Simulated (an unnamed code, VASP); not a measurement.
## Cross-check of CeSi2Pd2 between VASP and the unnamed code

Aim: how closely do two programs agree when they are given the same cell, functional and k mesh? The cell is taken from a series of VASP runs on this material, whose earlier steps may have relaxed, scaled or displaced it; both programs get it as it stands.

Calculated with the unnamed code; plane waves, with VASP 6.6.1 beside it; single point at PBE, single point at r2SCAN and single point at PBEsol, DFT+U.

In doubt: too few empty bands were carried, so the values of those runs are not to be relied on; a part-filled 4f shell, where there is one, can sit in one of many states, so energies may not be the lowest and differences between runs may mislead; derivatives with an open 4f shell can jump between states, which bears on forces and vibrations.

### 1. Starting point

Symmetry: I4/mmm, No. 139, tetragonal system. The conventional cell has a = 4.236 Å, b = 4.236 Å, c = 9.906 Å, α = 90.00°, β = 90.00°, γ = 90.00°. Nearest to Ce lie 10 Si at 3.22 to 3.77 Å and 8 Pd at 3.26 Å. Pd has 4 Si at 2.48 Å and 4 Pd at 3.00 Å and 4 Ce at 3.26 Å nearest. Nearest to Si lie 1 Si at 2.36 Å and 4 Pd at 2.48 Å and 5 Ce at 3.22 to 3.77 Å. Farther neighbours are not listed.

Coordinates:

```cif
data_structure
_symmetry_space_group_name_H-M 'P 1'
_symmetry_Int_Tables_number 1
_cell_length_a 5.7882
_cell_length_b 5.7882
_cell_length_c 5.7882
_cell_angle_alpha 137.076
_cell_angle_beta 137.076
_cell_angle_gamma 62.321
_cell_volume 88.86
loop_
_atom_site_label
_atom_site_type_symbol
_atom_site_fract_x
_atom_site_fract_y
_atom_site_fract_z
_atom_site_occupancy
Ce1 Ce 0.00000 0.00000 0.00000 1
Pd2 Pd 0.75000 0.25000 0.50000 1
Pd3 Pd 0.25000 0.75000 0.50000 1
Si4 Si 0.38090 0.38090 0.00000 1
Si5 Si 0.61910 0.61910 0.00000 1
```

### 2. VASP: single point, PBE

With cell and atoms fixed, the geometry can't cause a difference; cores, projectors, grids and the points listed under the comparison can.

Lines of VASP's logs that name or quote its potential files are left out.

Input file INCAR:

```
SYSTEM = CeSi2Pd2
PREC = Accurate
ENCUT = 400
EDIFF = 1E-06
NELM = 150
ISMEAR = 1
SIGMA = 0.15
LREAL = .FALSE.
ALGO = Normal
GGA = PE
NBANDS = 28
ISPIN = 2
MAGMOM = 1 0 0 0 0
LMAXMIX = 6
AMIX = 0.2
BMIX = 1E-04
AMIX_MAG = 0.8
BMIX_MAG = 1E-04
LORBIT = 11
LWAVE = .FALSE.
LCHARG = .FALSE.
KPAR = 4
```

Input file POSCAR:

```
CeSi2Pd2
1.0
   -2.1178150268      2.1178150268      4.9530901522
    2.1178150268     -2.1178150268      4.9530901522
    2.1178150268      2.1178150268     -4.9530901522
Ce Pd Si
1 2 2
Direct
    0.0000000000      0.0000000000      0.0000000000
    0.7500000000      0.2500000000      0.5000000000
    0.2500000000      0.7500000000      0.5000000000
    0.3809020700      0.3809020700      0.0000000000
    0.6190979300      0.6190979300      0.0000000000
```

Input file KPOINTS:

```
Automatic mesh
0
Gamma
10 10 10
0 0 0
```

The projector-augmented-wave data sets are Ce, Pd and Si (PBE family, release 64).

The run is started by

```
mpirun -np 4 vasp_std
```

Numbers of over 12 decimals in the logs are rounded to 6 here.

Log:

```text
[banner, memory and clock lines left out]
running    4 mpi-ranks, on    1 nodes
 distrk:  each k-point on    1 cores,    4 groups
 distr:  one band on    1 cores,    1 groups

 POSCAR found type information on POSCAR CePdSi
 POSCAR found :  3 types and       5 ions
 LDA part: xc-table for (Slater+PW92), standard interpolation
 POSCAR, INCAR and KPOINTS ok, starting setup
 FFT: planning ... GRIDC
 FFT: planning ... GRID_SOFT
 FFT: planning ... GRID
 WAVECAR not read
 entering main loop
       N       E                     dE             d eps       ncg     rms          rms(c)
DAV:   1     0.259463568458E+03    0.25946E+03   -0.14552E+04 11440   0.129E+03
DAV:   2     0.548969032889E+01   -0.25397E+03   -0.23493E+03 13396   0.275E+02
DAV:   3    -0.316741862145E+02   -0.37164E+02   -0.34119E+02 15784   0.974E+01
DAV:   4    -0.334406642732E+02   -0.17665E+01   -0.17247E+01 16504   0.219E+01
DAV:   5    -0.335361499346E+02   -0.95486E-01   -0.95154E-01 18456   0.443E+00    0.156E+01
DAV:   6    -0.317755914123E+02    0.17606E+01   -0.86801E+00 14028   0.176E+01    0.789E+00
DAV:   7    -0.317842857777E+02   -0.86944E-02   -0.72985E-01 16548   0.502E+00    0.610E+00
DAV:   8    -0.318345899007E+02   -0.50304E-01   -0.36051E-01 17792   0.378E+00    0.617E+00
DAV:   9    -0.317245258556E+02    0.11006E+00   -0.33213E-01 15584   0.480E+00    0.222E+00
DAV:  10    -0.317080118773E+02    0.16514E-01   -0.41771E-02 14632   0.148E+00    0.738E-01
DAV:  11    -0.317063060675E+02    0.17058E-02   -0.10778E-02 15848   0.513E-01    0.309E-01
DAV:  12    -0.317062242165E+02    0.81851E-04   -0.18594E-03 14260   0.315E-01    0.184E-01
DAV:  13    -0.317062713477E+02   -0.47131E-04   -0.59448E-04 16768   0.135E-01    0.647E-02
DAV:  14    -0.317062394163E+02    0.31931E-04   -0.19437E-04 15664   0.756E-02    0.179E-02
DAV:  15    -0.317062399474E+02   -0.53116E-06   -0.14290E-05 16684   0.228E-02    0.120E-02
DAV:  16    -0.317062393306E+02    0.61684E-06   -0.17773E-06  7216   0.739E-03
   1 F= -.31706239E+02 E0= -.31714434E+02  d E =0.245825E-01  mag=     0.4560
```

From OUTCAR (step 2):

```text
ion  position               nearest neighbor table
   1  0.000  0.000  0.000-   2 3.26   3 3.26   2 3.26   3 3.26   2 3.26   3 3.26   2 3.26   3 3.26

  LATTYP: Found a body centered tetragonal cell.
 ALAT       =     4.2356300536
 C/A-ratio  =     2.3387737312

 Subroutine GETGRP returns: Found 16 space group operations
 (whereof 16 operations were pure point group operations)

The static configuration has the point symmetry D_4h.

 Found    102 irreducible k-points:

   k-points           NKPTS =    102   k-points in BZ     NKDIM =    102   number of bands    NBANDS=     28

   dimension x,y,z NGX =    40 NGY =   40 NGZ =   40
   dimension x,y,z NGXF=    80 NGYF=   80 NGZF=   80

   ENCUT  =  400.0 eV  29.40 Ry    5.42 a.u.   9.44  9.44  9.44*2*pi/ulx,y,z

   NELECT =      40.0000    total number of electrons

 k-points in reciprocal lattice and weights: Automatic mesh
   0.00000000  0.00000000  0.00000000       0.001
   0.10000000 -0.00000000  0.00000000       0.008
   0.20000000 -0.00000000  0.00000000       0.008
   0.30000000 -0.00000000  0.00000000       0.008
   0.40000000 -0.00000000  0.00000000       0.008
   0.50000000 -0.00000000  0.00000000       0.004
   0.10000000  0.10000000  0.00000000       0.008
   0.20000000  0.10000000  0.00000000       0.016
   0.30000000  0.10000000  0.00000000       0.016
[...]
-0.40000000 -0.40000000  0.40000000       0.002
   0.50000000  0.50000000  0.50000000       0.001

 average (electrostatic) potential at core
       1 -75.0749       2 -71.9091       3 -71.9091       4 -80.0313       5 -80.0313

 E-fermi :   9.2030

 spin component 1
 k-point     1 :       0.0000    0.0000    0.0000
  band No.  band energies     occupation
    ...
     18       7.9503      1.00000
     19       7.9503      1.00000
     20       8.6243      1.00000
     21       9.0116      1.03508
     22       9.0116      1.03508
     23       9.3732     -0.03404
     24       9.4571     -0.01883
     25       9.5024     -0.00811
     26       9.5588     -0.00202
     27       9.5588     -0.00202
    ...

 k-point     2 :       0.1000   -0.0000    0.0000
  band No.  band energies     occupation
    ...
     18       7.8511      1.00000
     19       8.4545      1.00000
     20       8.5718      1.00000
     21       9.0175      1.03544
     22       9.1020      0.95040
     23       9.3907     -0.03535
     24       9.4727     -0.01451
     25       9.5126     -0.00648
     26       9.5596     -0.00197
     27       9.5647     -0.00171
    ...

 k-point     3 :       0.2000   -0.0000    0.0000
  band No.  band energies     occupation
    ...
     17       7.2760      1.00000
     18       7.5907      1.00000
     19       8.5993      1.00000
     20       8.7860      1.00030
     21       9.1512      0.77384
     22       9.2431      0.28260
     23       9.4173     -0.03068
     24       9.5166     -0.00590
     25       9.5383     -0.00348
     26       9.5763     -0.00122
    ...

 k-point     4 :       0.3000   -0.0000    0.0000
  band No.  band energies     occupation
    ...
     16       6.4972      1.00000
     17       6.8124      1.00000
     18       7.5383      1.00000
     19       8.7495      1.00008
     20       8.8676      1.00346
     21       9.3163      0.02228
     22       9.3464     -0.01993
     23       9.4300     -0.02706
     24       9.5330     -0.00397
     25       9.5427     -0.00310
    ...

 k-point     5 :       0.4000   -0.0000    0.0000
  band No.  band energies     occupation
    ...
     16       6.1470      1.00000
     17       6.4988      1.00000
     18       7.4627      1.00000
     19       8.6547      1.00000
     20       9.0882      0.98068
     21       9.3569     -0.02759
     22       9.3903     -0.03538
     23       9.4367     -0.02501
     24       9.5059     -0.00751
     25       9.5501     -0.00255
    ...

 k-point     6 :       0.5000   -0.0000    0.0000
  band No.  band energies     occupation
    ...
     16       5.9497      1.00000
     17       6.4624      1.00000
     18       7.4224      1.00000
     19       8.6123      1.00000
     20       9.1411      0.81869
     21       9.3630     -0.03070
     22       9.3977     -0.03472
     23       9.4381     -0.02460
     24       9.4778     -0.01325
     25       9.5472     -0.00276
    ...

  Total       -0.4371288     -0.4371288      0.3187839      0.0000000      0.0000000      0.0000000
  in kB       -7.8814796     -7.8814796      5.7477074      0.0000000      0.0000000      0.0000000
  external PRESSURE =      -3.3384173 kB  Pullay stress =       0.0000000 kB

  energy-cutoff  :      400.00
  volume of cell :       88.86
      direct lattice vectors                 reciprocal lattice vectors
    -2.117815027  2.117815027  4.953090152     0.000000000  0.236092385  0.100947082
     2.117815027 -2.117815027  4.953090152     0.236092385  0.000000000  0.100947082
     2.117815027  2.117815027 -4.953090152     0.236092385  0.236092385  0.000000000

 POSITION                                       TOTAL-FORCE (eV/Angst)
 -----------------------------------------------------------------------------------
      0.00000      0.00000      0.00000        -0.000000     -0.000000      0.000000
      0.00000      2.11782      2.47655        -0.000000     -0.000000      0.000000
      2.11782      0.00000      2.47655        -0.000000     -0.000000      0.000000
      0.00000      0.00000      3.77328        -0.000000     -0.000000      0.134086
      0.00000      0.00000      6.13290         0.000000      0.000000     -0.134086
 -----------------------------------------------------------------------------------
    total drift:                                0.000000     -0.000000     -0.000000

  FREE ENERGIE OF THE ION-ELECTRON SYSTEM (eV)
  ---------------------------------------------------
  free  energy   TOTEN  =       -31.7062393306 eV

  energy  without entropy=      -31.7308218493  energy(sigma->0) =      -31.71443350

 total charge
# of ion       s       p       d       f       tot
--------------------------------------------------
    1        2.007   5.732   0.829   0.963   9.530
    2        0.524   0.601   8.545   0.000   9.670
    3        0.524   0.601   8.545   0.000   9.670
    4        0.745   0.877   0.000   0.000   1.622
    5        0.745   0.877   0.000   0.000   1.622
--------------------------------------------------
tot          4.544   8.687  17.919   0.963  32.113

 magnetization (x)
# of ion       s       p       d       f       tot
--------------------------------------------------
    1       -0.001  -0.002   0.011   0.420   0.427
    2       -0.001   0.003  -0.006   0.000  -0.003
    3       -0.001   0.003  -0.006   0.000  -0.003
    4       -0.001  -0.001   0.000   0.000  -0.002
    5       -0.001  -0.001   0.000   0.000  -0.002
--------------------------------------------------
tot         -0.005   0.002  -0.001   0.420   0.416

[... 6 further parts left out ...]
```

The cell holds one magnetic atom, so no antiferromagnetic order fits into it. Without U or exact exchange, f electrons of an open shell come out too delocalised. LASPH is off, so gradient terms of the non-spherical density inside the spheres are left out; for open d or f shells this can shift gaps and moments.

[end of part 1 of 3]

[Lines on the potential files, build, host, timing and source positions are cut from VASP's logs without a mark.]

[Logs are printed without paths, hosts, clocks, repeated set-up lines and the standing remarks that a program may print on its own settings, such as how far it seeks lower states.]

[Hosts, paths, dates, database ids (printed as entryN), source tags and the programs' standing remarks are cut or masked in the printed files.]

[The remark on too few empty bands rests on warnings of the unnamed-code runs; the VASP runs of these pairs gave none.]
